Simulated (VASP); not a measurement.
# CuS (Fm-3m) in VASP: single point with r2SCAN+D3(BJ)

Aim: the single point of CuS with r2SCAN+D3(BJ).

Everything below comes from runs of VASP 6.6.1. Logs are shortened: lines on timing, memory, paths and dates and some standing lists are left out, and cuts for length are marked.

**1. The cell of the first run**

It takes space group Fm-3m (No. 225, cubic). Conventional cell: a = 4.880 Å, b = 4.880 Å, c = 4.880 Å, α = 90.00°, β = 90.00°, γ = 90.00°. Within 3.2 Å of Cu (site symmetry m-3m) lie 6 S at 2.44 Å. S (site symmetry m-3m) has 6 Cu at 2.44 Å within 3.2 Å.

**2. Single point, r2SCAN+D3(BJ)**

File POSCAR:

```
CuS
1.0
    0.0000000000      4.8798060000      4.8798060000
    4.8798060000      0.0000000000      4.8798060000
    4.8798060000      4.8798060000      0.0000000000
Cu S
8 8
Direct
    0.0000000000      0.0000000000      0.0000000000
    0.0000000000      0.0000000000      0.5000000000
    0.0000000000      0.5000000000      0.0000000000
    0.0000000000      0.5000000000      0.5000000000
    0.5000000000      0.0000000000      0.0000000000
    0.5000000000      0.0000000000      0.5000000000
    0.5000000000      0.5000000000      0.0000000000
    0.5000000000      0.5000000000      0.5000000000
    0.2500000000      0.2500000000      0.2500000000
    0.2500000000      0.2500000000      0.7500000000
    0.2500000000      0.7500000000      0.2500000000
    0.2500000000      0.7500000000      0.7500000000
    0.7500000000      0.2500000000      0.2500000000
    0.7500000000      0.2500000000      0.7500000000
    0.7500000000      0.7500000000      0.2500000000
    0.7500000000      0.7500000000      0.7500000000
```

File INCAR.step1:

```
ALGO = Normal
EDIFF = 1E-5
ENCUT = 660
GGA = PE
GGA_COMPAT = F
ISMEAR = -1
LASPH = T
LCHARG = F
LREAL = F
LWAVE = T
NBANDS = 82
NELM = 120
PREC = Accurate
SIGMA = 0.1
```

File INCAR.step2:

```
ALGO = Normal
EDIFF = 1E-6
ENCUT = 660
GGA_COMPAT = F
ISIF = 2
ISMEAR = -1
ISTART = 1
IVDW = 12
LASPH = T
LCHARG = F
LMIXTAU = T
LREAL = F
LWAVE = F
METAGGA = R2SCAN
NBANDS = 82
NELM = 120
PREC = Accurate
SIGMA = 0.1
VDW_A1 = 0.49484001
VDW_A2 = 5.73083694
VDW_S6 = 1.0
VDW_S8 = 0.78981345
```

File KPOINTS:

```
k-points
0
Gamma
  2 2 2
```

Potentials or basis: VASP PAW PBE potentials, release 64 (Cu, S).

Command:

```console
$ cat potpaw_PBE.64/Cu/POTCAR potpaw_PBE.64/S/POTCAR > POTCAR
$ cp INCAR.step1 INCAR
$ mpirun -np 1 vasp_std > vasp.out
$ cp INCAR.step2 INCAR
$ mpirun -np 1 vasp_std > vasp.out
```

OUTCAR:

```text
EDIFF = 1E-6
   ENCUT = 660
   ISIF = 2
   ISMEAR = -1
   ISTART = 1
   IVDW = 12
   LASPH = T
   LREAL = F
   METAGGA = R2SCAN
   NELM = 120
   PREC = Accurate
 IVDW          = 12

 ion  position               nearest neighbor table
   1  0.000  0.000  0.000-  10 2.44  11 2.44  12 2.44  13 2.44  14 2.44  15 2.44
   2  0.000  0.000  0.500-   9 2.44  11 2.44  12 2.44  13 2.44  14 2.44  16 2.44
   3  0.000  0.500  0.000-   9 2.44  10 2.44  12 2.44  13 2.44  15 2.44  16 2.44
   4  0.000  0.500  0.500-   9 2.44  10 2.44  11 2.44  14 2.44  15 2.44  16 2.44
   5  0.500  0.000  0.000-   9 2.44  10 2.44  11 2.44  14 2.44  15 2.44  16 2.44
   6  0.500  0.000  0.500-   9 2.44  10 2.44  12 2.44  13 2.44  15 2.44  16 2.44
[... 8 lines left out ...]
  15  0.750  0.750  0.250-   1 2.44   3 2.44   4 2.44   5 2.44   6 2.44   8 2.44
  16  0.750  0.750  0.750-   2 2.44   3 2.44   4 2.44   5 2.44   6 2.44   7 2.44
[... 6 lines left out ...]
 A1 = (   0.0000000000,   4.8798060000,   4.8798060000)
 A2 = (   4.8798060000,   0.0000000000,   4.8798060000)
 A3 = (   4.8798060000,   4.8798060000,   0.0000000000)

Analysis of symmetry for initial positions (statically):
=====================================================================
 Subroutine PRICEL returns following result:

  LATTYP: Found a face centered cubic cell.
 ALAT       =     4.8798060000

  Lattice vectors:

 A1 = (   0.0000000000,   2.4399030000,   2.4399030000)
 A2 = (   2.4399030000,   0.0000000000,   2.4399030000)
 A3 = (   2.4399030000,   2.4399030000,   0.0000000000)

   8 primitive cells build up your supercell.

 Routine SETGRP: Setting up the symmetry group for a
 face centered cubic supercell.

 Subroutine GETGRP returns: Found 48 space group operations
 (whereof 48 operations were pure point group operations)
 out of a pool of 48 trial point group operations.

The static configuration has the point symmetry O_h .

Analysis of symmetry for dynamics (positions and initial velocities):
=====================================================================
 Subroutine PRICEL returns following result:

  LATTYP: Found a face centered cubic cell.
 ALAT       =     4.8798060000

  Lattice vectors:

 A1 = (   0.0000000000,   2.4399030000,   2.4399030000)
 A2 = (   2.4399030000,   0.0000000000,   2.4399030000)
 A3 = (   2.4399030000,   2.4399030000,   0.0000000000)

   8 primitive cells build up your supercell.

 Routine SETGRP: Setting up the symmetry group for a
 face centered cubic supercell.

 Subroutine GETGRP returns: Found 48 space group operations
 (whereof 48 operations were pure point group operations)
 out of a pool of 48 trial point group operations.

[... 84 lines left out ...]
   ISIF   =      2    stress and relaxation
   ISYM   =      2    0-nonsym 1-usesym 2-fastsym
   POTIM  = 0.5000    time-step for ionic-motion
   TEBEG  =    0.0;   TEEND  =   0.0 temperature during run
   PSTRESS=    0.0 pullay stress
   NELECT =     136.0000    total number of electrons
   NUPDOWN=      -1.0000    fix difference up-down
   EMIN   =  10.00;   EMAX   =-10.00  energy-range for DOS
   EFERMI =   0.00;   METHOD = LEGACY
   ISMEAR =    -1;   SIGMA  =   0.10  broadening in eV -4-tet -1-fermi 0-gaus
   EFERMI_NEDOS =   21; number of points for ismear=-14 and -15
   IALGO  =     38    algorithm
   IMIX   =      4    mixing-type and parameters
     AMIX     =   0.40;   BMIX     =  1.00
     AMIX_MAG =   1.60;   BMIX_MAG =  1.00
  volume/ion in A,a.u.               =      14.53        98.02
  Fermi-wavevector in a.u.,A,eV,Ry     =   1.369331  2.587661 25.511857  1.875069
  Thomas-Fermi vector in A             =   2.495216
   LORBIT       =      0    0 simple, 1 ext, 2 COOP (PROOUT), +10 PAW based schemes
   METAGGA = R2SCAN    functional components
   LHFCALC =     F    Hartree Fock is set to
   AEXX    =    0.0000 exact exchange contribution
   IVDW    =    12    specifies the selected vdW correction
   LEPSILON=     F    determine dielectric tensor
   LRPA    =     F    only Hartree local field effects (RPA)
 non-spin polarized calculation
  energy-cutoff  :      660.00
  volume of cell :      232.40
 maximum number of plane-waves:      8952
 NGX is ok and might be reduce to    60
   NGX = 29   NGY = 29   NGZ = 29

 number of electron     136.0000050 magnetization

 Free energy of the ion-electron system (eV)
  ---------------------------------------------------
  ext. energy  EPLUGINS =         0.00000000
  ---------------------------------------------------
  free energy    TOTEN  =      -154.33382336 eV

  energy without entropy =     -154.10569324  energy(sigma->0) =     -154.21975830

 E-fermi :   6.7766     XC(G=0): -12.0570

 val. band max:        5.9597442035   @ k =   0.5000   0.0000   0.0000
 cond. band min:       6.8864105748   @ k =   0.5000   0.0000   0.0000
 fundamental gap:      0.9266663713
 Fermi energy:         6.7766378198

 k-point     1 :       0.0000    0.0000    0.0000
  band No.  band energies     occupation
      1      -8.7473      2.00000
      2      -6.8324      2.00000
      3      -6.8324      2.00000
      4      -6.8324      2.00000
      5      -6.8324      2.00000
      6      -6.5239      2.00000
[... 238 lines left out ...]
     79      12.4889      0.00000
     80      12.4889      0.00000
 [bands above 80 left out]

------------------------ aborting loop because EDIFF is reached ----------------------------------------

 Edisp (eV)   -3.32723

 E8    (eV) :    -1.0062

  FORCE on cell =-STRESS in cart. coord.  units (eV):
  Direction    XX          YY          ZZ          XY          YZ          ZX
  --------------------------------------------------------------------------------------
  -------------------------------------------------------------------------------------
  Total      -5.97667    -5.97667    -5.97667    -0.00000    -0.00000     0.00000
  in kB     -41.20332   -41.20332   -41.20332    -0.00000    -0.00000     0.00000
  external pressure =      -41.20 kB  Pullay stress =        0.00 kB

 VOLUME and BASIS-vectors are now :
 -----------------------------------------------------------------------------
  energy-cutoff  :      660.00
  volume of cell :      232.40
      direct lattice vectors                 reciprocal lattice vectors
     0.000000000  4.879806000  4.879806000    -0.102463090  0.102463090  0.102463090
     4.879806000  0.000000000  4.879806000     0.102463090 -0.102463090  0.102463090
     4.879806000  4.879806000  0.000000000     0.102463090  0.102463090 -0.102463090

 POSITION                                       TOTAL-FORCE (eV/Angst)
 -----------------------------------------------------------------------------------
      0.00000      0.00000      0.00000        -0.000000      0.000000     -0.000000
      2.43990      2.43990      0.00000         0.000000     -0.000000      0.000000
      2.43990      0.00000      2.43990         0.000000     -0.000000      0.000000
      4.87981      2.43990      2.43990         0.000000      0.000000     -0.000000
      0.00000      2.43990      2.43990         0.000000     -0.000000      0.000000
      2.43990      4.87981      2.43990        -0.000000     -0.000000     -0.000000
[... 8 lines left out ...]
      4.87981      4.87981      7.31971        -0.000000      0.000000      0.000000
      7.31971      7.31971      7.31971        -0.000000     -0.000000     -0.000000
 -----------------------------------------------------------------------------------
    total drift:                               -0.000000     -0.000000     -0.000000

  FREE ENERGIE OF THE ION-ELECTRON SYSTEM (eV)
  ---------------------------------------------------
  free  energy   TOTEN  =      -157.6610561900 eV

  energy  without entropy=     -157.4329260642  energy(sigma->0) =     -157.54699113
```

Wall time 20 min (1 thread of Intel Xeon 8259CL, shared host); peak memory 0.58 GiB.

Results:

- Free energy: -157.6611 eV
- Pressure: -4.1 GPa
- Band gap on the k mesh: zero (bands 68 and 69 overlap by 0.89 eV)
- Dispersion energy per atom: -0.208 eV

Levels at points of the mesh, in eV from the Fermi level:
```
           k point  band 65  band 66  band 67  band 68  band 69  band 70  band 71  band 72
(0.00, 0.00, 0.00)     1.00     1.00     1.00     1.00     1.00     1.00     1.00     1.00
(0.50, 0.00, 0.00)    -0.82    -0.82    -0.82    -0.82     0.11     0.11     0.11     0.11
(0.50, 0.50, 0.00)    -1.52    -1.52    -1.05    -1.05     0.78     0.78     0.78     0.78
```

Caveat: the k points lie up to 0.56 Å⁻¹ apart, too coarse for converged energies and pressures of a metal; the PAW data sets were made with another functional, which shifts forces and pressure a little.

The gap in the log of VASP goes by the Fermi energy; the results here count the filled bands.